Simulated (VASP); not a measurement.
Here is a VASP 6.6.1 calculation.

Contents of INCAR:

```
PREC = Accurate ; ENCUT = 520
EDIFF = 1E-8 ; ISMEAR = -1
SIGMA = 0.01 ; LREAL = Auto
LASPH = T ; NELM = 100
ALGO = Fast ; ISIF = 2
LWAVE = F ; LCHARG = F
GGA = PE ; LEFG = T
NELECT = 288.0 ; NBANDS = 166
```

Contents of KPOINTS:

```
regular mesh
0
Gamma
  3 3 2
```

File POSCAR:

```
Zn15CuO16
1.0
    6.4986160000      0.0000000000      0.0000000000
   -3.2493080000      5.6279665454      0.0000000000
    0.0000000000      0.0000000000     10.4114180000
Cu Zn O
1 15 16
Direct
    0.1666666666      0.3333333334      0.2500000000
    0.1666666666      0.3333333334      0.7500000000
    0.1666666666      0.8333333334      0.2500000000
    0.1666666666      0.8333333334      0.7500000000
    0.6666666666      0.3333333334      0.2500000000
    0.6666666666      0.3333333334      0.7500000000
    0.6666666666      0.8333333334      0.2500000000
    0.6666666666      0.8333333334      0.7500000000
    0.3333333334      0.1666666666      0.0000000000
    0.3333333334      0.1666666666      0.5000000000
    0.3333333334      0.6666666666      0.0000000000
    0.3333333334      0.6666666666      0.5000000000
    0.8333333334      0.1666666666      0.0000000000
    0.8333333334      0.1666666666      0.5000000000
    0.8333333334      0.6666666666      0.0000000000
    0.8333333334      0.6666666666      0.5000000000
    0.3333333334      0.1666666666      0.1895050000
    0.3333333334      0.1666666666      0.6895050000
    0.3333333334      0.6666666666      0.1895050000
    0.3333333334      0.6666666666      0.6895050000
    0.8333333334      0.1666666666      0.1895050000
    0.8333333334      0.1666666666      0.6895050000
    0.8333333334      0.6666666666      0.1895050000
    0.8333333334      0.6666666666      0.6895050000
    0.1666666666      0.3333333334      0.4395050000
    0.1666666666      0.3333333334      0.9395050000
    0.1666666666      0.8333333334      0.4395050000
    0.1666666666      0.8333333334      0.9395050000
    0.6666666666      0.3333333334      0.4395050000
    0.6666666666      0.3333333334      0.9395050000
    0.6666666666      0.8333333334      0.4395050000
    0.6666666666      0.8333333334      0.9395050000
```

Potentials or basis: VASP PAW PBE potentials, release 64 (Cu, Zn, O).

Run with:

```console
$ cat potpaw_PBE.64/Cu/POTCAR potpaw_PBE.64/Zn/POTCAR potpaw_PBE.64/O/POTCAR > POTCAR
$ mpirun -np 1 vasp_std > vasp.out
```

(1) Predict the band gap on the k mesh.

(2) Predict the largest force.

Answers

(1) none (metal or under the smearing width).

(2) 0.974 eV/Å.

Caveat: the k mesh is coarse (spacing up to 0.37 Å⁻¹), so the values aren't converged; the cell carries a net charge on a neutralising background, which shifts energy and pressure; the cell is charged against a uniform background, so pressure and absolute levels hang on convention; the run has no spin polarisation; semilocal functionals often make such compounds metallic where correlation or magnetic order opens a gap, which also shifts bond lengths.

Timing: the VASP run behind this (32 atoms in its input) took 18 min on one MPI rank of Intel Xeon Platinum 8488C (Sapphire Rapids). The host was shared with other jobs.
